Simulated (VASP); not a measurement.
# LiF (Pm-3m) in VASP: single point with LDA

Aim: the single point of LiF with LDA.

Program: VASP 6.6.1. These are calculated values, not measurements. Logs are shortened: lines on timing, memory, paths and dates and some standing lists are left out, and cuts for length are marked.

## (1) The cell of the first run

The structure is cubic, space group Pm-3m (No. 221). The conventional cell has a = 2.490 Å, b = 2.490 Å, c = 2.490 Å, α = 90.00°, β = 90.00°, γ = 90.00°. Within 2.9 Å of Li (site symmetry m-3m) lie 8 F at 2.16 Å and 6 Li at 2.49 Å. Within 2.9 Å of F (site symmetry m-3m) lie 8 Li at 2.16 Å and 6 F at 2.49 Å.

## (2) Single point, LDA (volume scaled by 1.03)

Input file INCAR:

```
PREC = Accurate
ENCUT = 520
EDIFF = 1E-6
ISMEAR = 0
SIGMA = 0.01
LREAL = F
LASPH = T
NELM = 100
ALGO = Normal
ISIF = 2
LWAVE = F
LCHARG = F
NBANDS = 12
```

Input file KPOINTS:

```
regular mesh
0
Gamma
  8 8 8
```

Input file POSCAR:

```
LiF
1.0
    2.4902526100      0.0000000000      0.0000000000
    0.0000000000      2.4902526100      0.0000000000
    0.0000000000      0.0000000000      2.4902526100
Li F
1 1
Direct
    0.0000000000      0.0000000000      0.0000000000
    0.5000000000      0.5000000000      0.5000000000
```

Potentials or basis: VASP PAW LDA potentials, release 64 (Li_sv, F).

Started as:

```sh
$ cat potpaw_LDA.64/Li_sv/POTCAR potpaw_LDA.64/F/POTCAR > POTCAR
$ mpirun -np 1 vasp_std > vasp.out
```

OUTCAR:

```text
PREC = Accurate
   ENCUT = 520
   EDIFF = 1E-6
   ISMEAR = 0
   LREAL = F
   LASPH = T
   NELM = 100
   ISIF = 2

 ion  position               nearest neighbor table
   1  0.000  0.000  0.000-   2 2.16   2 2.16   2 2.16   2 2.16   2 2.16   2 2.16   2 2.16   2 2.16

   2  0.500  0.500  0.500-   1 2.16   1 2.16   1 2.16   1 2.16   1 2.16   1 2.16   1 2.16   1 2.16

  LATTYP: Found a simple cubic cell.
 ALAT       =     2.4902526100

  Lattice vectors:

 A1 = (   2.4902526100,   0.0000000000,   0.0000000000)
 A2 = (   0.0000000000,   2.4902526100,   0.0000000000)
 A3 = (   0.0000000000,   0.0000000000,   2.4902526100)

Analysis of symmetry for initial positions (statically):
=====================================================================
 Subroutine PRICEL returns:
 Original cell was already a primitive cell.

 Routine SETGRP: Setting up the symmetry group for a
 simple cubic supercell.

 Subroutine GETGRP returns: Found 48 space group operations
 (whereof 48 operations were pure point group operations)
 out of a pool of 48 trial point group operations.

The static configuration has the point symmetry O_h .

Analysis of symmetry for dynamics (positions and initial velocities):
=====================================================================
 Subroutine PRICEL returns:
 Original cell was already a primitive cell.

 Routine SETGRP: Setting up the symmetry group for a
 simple cubic supercell.

 Subroutine GETGRP returns: Found 48 space group operations
 (whereof 48 operations were pure point group operations)
 out of a pool of 48 trial point group operations.

The dynamic configuration has the point symmetry O_h .

 Subroutine INISYM returns: Found 48 space group operations
 (whereof 48 operations are pure point group operations),
 and found     1 'primitive' translations

----------------------------------------------------------------------------------------

                                     Primitive cell

  volume of cell :      15.4429

  direct lattice vectors                    reciprocal lattice vectors
     2.490252610  0.000000000  0.000000000     0.401565687  0.000000000  0.000000000
     0.000000000  2.490252610  0.000000000     0.000000000  0.401565687  0.000000000
     0.000000000  0.000000000  2.490252610     0.000000000  0.000000000  0.401565687

  length of vectors
     2.490252610  2.490252610  2.490252610     0.401565687  0.401565687  0.401565687

  position of ions in fractional coordinates (direct lattice)
     0.000000000  0.000000000  0.000000000
     0.500000000  0.500000000  0.500000000

  ion indices of the primitive-cell ions
   primitive index   ion index
                 1           1
                 2           2

----------------------------------------------------------------------------------------

 KPOINTS: regular mesh

Automatic generation of k-mesh.
 Grid dimensions read from file:
 generate k-points for:    8    8    8

 Generating k-lattice:

  Cartesian coordinates                     Fractional coordinates (reciprocal lattice)
     0.050195711  0.000000000  0.000000000     0.125000000  0.000000000  0.000000000
     0.000000000  0.050195711  0.000000000     0.000000000  0.125000000  0.000000000
     0.000000000  0.000000000  0.050195711     0.000000000  0.000000000  0.125000000

  Length of vectors
     0.050195711  0.050195711  0.050195711

  Shift w.r.t. Gamma in fractional coordinates (k-lattice)
     0.000000000  0.000000000  0.000000000

 Subroutine IBZKPT returns following result:
 ===========================================

 Found     35 irreducible k-points:

 Following reciprocal coordinates:
            Coordinates               Weight
  0.000000  0.000000  0.000000      1.000000
  0.125000  0.000000  0.000000      6.000000
  0.250000  0.000000  0.000000      6.000000
  0.375000  0.000000  0.000000      6.000000
  0.500000  0.000000  0.000000      3.000000
  0.125000  0.125000  0.000000     12.000000
[... 16 lines left out ...]
  0.375000  0.375000  0.125000     24.000000
  0.500000  0.375000  0.125000     24.000000
 [... further k-points ...]
   k-points           NKPTS =     35   k-points in BZ     NKDIM =     35   number of bands    NBANDS=     12
   number of dos      NEDOS =    301   number of ions     NIONS =      2
   total plane-waves  NPLWV =   8000
   dimension x,y,z NGX =    20 NGY =   20 NGZ =   20
   dimension x,y,z NGXF=    40 NGYF=   40 NGZF=   40
   ions per type =               1   1
   NGX,Y,Z   is equivalent  to a cutoff of  13.35, 13.35, 13.35 a.u.
   NGXF,Y,Z  is equivalent  to a cutoff of  26.70, 26.70, 26.70 a.u.
 SYSTEM =  unknown system
   PREC   = accura    normal or accurate (medium, high low for compatibility)
   ISTART =      0    job   : 0-new  1-cont  2-samecut
   ICHARG =      2    charge: 1-file 2-atom 10-const
   ISPIN  =      1    spin polarized calculation?
   LNONCOLLINEAR =      F non collinear calculations
   LSORBIT =      F    spin-orbit coupling
   LASPH  =      T    aspherical Exc in radial PAW
   ENCUT  =  520.0 eV  38.22 Ry    6.18 a.u.   4.63  4.63  4.63*2*pi/ulx,y,z
   NELM   =    100;   NELMIN=  2; NELMDL= -5     # of ELM steps
   EDIFF  = 0.1E-05   stopping-criterion for ELM
   LREAL  =      F    real-space projection
   EDIFFG = 0.1E-04   stopping-criterion for IOM
   NSW    =      0    number of steps for IOM
   IBRION =     -1    ionic relax: 0-MD 1-quasi-New 2-CG
   NFREE  =      0    steps in history (QN), initial steepest desc. (CG)
   ISIF   =      2    stress and relaxation
   ISYM   =      2    0-nonsym 1-usesym 2-fastsym
   POTIM  = 0.5000    time-step for ionic-motion
   TEBEG  =    0.0;   TEEND  =   0.0 temperature during run
   PSTRESS=    0.0 pullay stress
   NELECT =      10.0000    total number of electrons
   NUPDOWN=      -1.0000    fix difference up-down
   EMIN   =  10.00;   EMAX   =-10.00  energy-range for DOS
   EFERMI =   0.00;   METHOD = LEGACY
   ISMEAR =     0;   SIGMA  =   0.01  broadening in eV -4-tet -1-fermi 0-gaus
   EFERMI_NEDOS =   21; number of points for ismear=-14 and -15
   IALGO  =     38    algorithm
   IMIX   =      4    mixing-type and parameters
     AMIX     =   0.40;   BMIX     =  1.00
     AMIX_MAG =   1.60;   BMIX_MAG =  1.00
  volume/ion in A,a.u.               =       7.72        52.11
  Fermi-wavevector in a.u.,A,eV,Ry     =   1.416331  2.676477 27.293198  2.005993
  Thomas-Fermi vector in A             =   2.537677
   LORBIT       =      0    0 simple, 1 ext, 2 COOP (PROOUT), +10 PAW based schemes
   GGA     = CA    functional components
   LHFCALC =     F    Hartree Fock is set to
   AEXX    =    0.0000 exact exchange contribution
   IVDW    =     0    specifies the selected vdW correction
   LEPSILON=     F    determine dielectric tensor
   LRPA    =     F    only Hartree local field effects (RPA)
 non-spin polarized calculation
 Gauss-broadening in eV      SIGMA  =   0.01
  energy-cutoff  :      520.00
  volume of cell :       15.44
 maximum number of plane-waves:       437
 NGX is ok and might be reduce to    20
   NGX =  9   NGY =  9   NGZ =  9

 number of electron      10.0000013 magnetization

 Free energy of the ion-electron system (eV)
  ---------------------------------------------------
  ext. energy  EPLUGINS =         0.00000000
  ---------------------------------------------------
  free energy    TOTEN  =        -9.91224532 eV

  energy without entropy =       -9.91224532  energy(sigma->0) =       -9.91224532

 E-fermi :   0.4735     XC(G=0): -10.9870

 val. band max:        0.4211086152   @ k =   0.5000   0.5000   0.0000
 cond. band min:       8.4397790707   @ k =   0.0000   0.0000   0.0000
 fundamental gap:      8.0186704555
 Fermi energy:         0.4735468310

 k-point     1 :       0.0000    0.0000    0.0000
  band No.  band energies     occupation
      1     -41.1623      2.00000
      2     -20.3580      2.00000
      3      -0.3553      2.00000
      4      -0.3553      2.00000
      5      -0.3553      2.00000
      6       8.4398      0.00000
      7      19.3235      0.00000
      8      19.3235      0.00000
      9      21.8734      0.00000
     10      21.8734      0.00000
     11      21.8734      0.00000
     12      40.0256      0.00000

 k-point     2 :       0.1250    0.0000    0.0000
  band No.  band energies     occupation
      1     -41.1515      2.00000
      2     -20.2828      2.00000
      3      -0.9527      2.00000
      4      -0.2910      2.00000
      5      -0.2910      2.00000
      6       8.7782      0.00000
      7      17.5876      0.00000
      8      19.7005      0.00000
      9      21.7825      0.00000
     10      21.7825      0.00000
     11      24.6226      0.00000
     12      37.8477      0.00000

 k-point     3 :       0.2500    0.0000    0.0000
  band No.  band energies     occupation
      1     -41.1253      2.00000
      2     -20.0942      2.00000
      3      -2.2090      2.00000
      4      -0.1321      2.00000
      5      -0.1321      2.00000
      6       9.3316      0.00000
      7      15.9741      0.00000
      8      20.8293      0.00000
      9      21.5251      0.00000
     10      21.5251      0.00000
     11      29.2246      0.00000
     12      32.9589      0.00000
[... 286 lines left out ...]
 k-point    23 :       0.3750    0.3750    0.1250
  band No.  band energies     occupation
      1     -41.0386      2.00000
      2     -19.2635      2.00000
      3      -2.8546      2.00000
      4      -2.7940      2.00000
      5      -0.1368      2.00000
      6      12.8709      0.00000
      7      14.2776      0.00000
      8      14.4093      0.00000
      9      22.6563      0.00000
     10      23.7243      0.00000
     11      28.7098      0.00000
     12      30.6096      0.00000

 k-point    24 :       0.5000    0.3750    0.1250
  band No.  band energies     occupation
      1     -41.0298      2.00000
      2     -19.1623      2.00000
      3      -3.2394      2.00000
      4      -2.7492      2.00000
      5      -0.0651      2.00000
      6      13.3018      0.00000
      7      13.7656      0.00000
      8      14.3254      0.00000
      9      22.0203      0.00000
     10      24.2313      0.00000
     11      28.3195      0.00000
     12      29.9829      0.00000

 [... further k-points ...]
[... 5 lines left out ...]
  --------------------------------------------------------------------------------------
  -------------------------------------------------------------------------------------
  Total       -0.2577145     -0.2577145     -0.2577145     -0.0000000     -0.0000000     -0.0000000
  in kB      -26.7374060    -26.7374060    -26.7374060     -0.0000000     -0.0000000     -0.0000000
  external PRESSURE =     -26.7374060 kB  Pullay stress =       0.0000000 kB

 VOLUME and BASIS-vectors are now :
 -----------------------------------------------------------------------------
  energy-cutoff  :      520.00
  volume of cell :       15.44
      direct lattice vectors                 reciprocal lattice vectors
     2.490252610  0.000000000  0.000000000     0.401565687  0.000000000  0.000000000
     0.000000000  2.490252610  0.000000000     0.000000000  0.401565687  0.000000000
     0.000000000  0.000000000  2.490252610     0.000000000  0.000000000  0.401565687

 POSITION                                       TOTAL-FORCE (eV/Angst)
 -----------------------------------------------------------------------------------
      0.00000      0.00000      0.00000         0.000000      0.000000      0.000000
      1.24513      1.24513      1.24513         0.000000      0.000000      0.000000
 -----------------------------------------------------------------------------------
    total drift:                                0.000000      0.000000      0.000000

  FREE ENERGIE OF THE ION-ELECTRON SYSTEM (eV)
  ---------------------------------------------------
  free  energy   TOTEN  =        -9.9122453207 eV

  energy  without entropy=       -9.9122453207  energy(sigma->0) =       -9.91224532
```

Run time: 3.3 s. Hardware: 1 thread of AMD EPYC 9R14 (Zen 4), shared host; peak memory 0.08 GiB.

What came out:

* Free energy: -9.9122 eV
* Band gap on the k mesh: 8.02 eV, indirect (least direct gap 8.80 eV)

Levels at points of the mesh, in eV from the valence-band top:
```
           k point  band 2  band 3  band 4  band 5  band 6  band 7  band 8  band 9
(0.00, 0.00, 0.00)  -20.78   -0.78   -0.78   -0.78    8.02   18.90   18.90   21.45
(0.50, 0.00, 0.00)  -20.23   -4.14   -0.32   -0.32    9.20   14.63   20.65   20.65
(0.50, 0.50, 0.00)  -19.55   -3.73   -3.73    0.00   13.55   13.91   13.91   19.96
(0.50, 0.50, 0.50)  -19.01   -2.57   -2.57   -2.57   10.87   10.87   10.87   24.94
```

Caveat: the cutoff is under 1.25 times the usual one of these potentials, so pressure, stress and relaxed cells hold a basis-set (Pulay) error. A k mesh can miss the band edges.
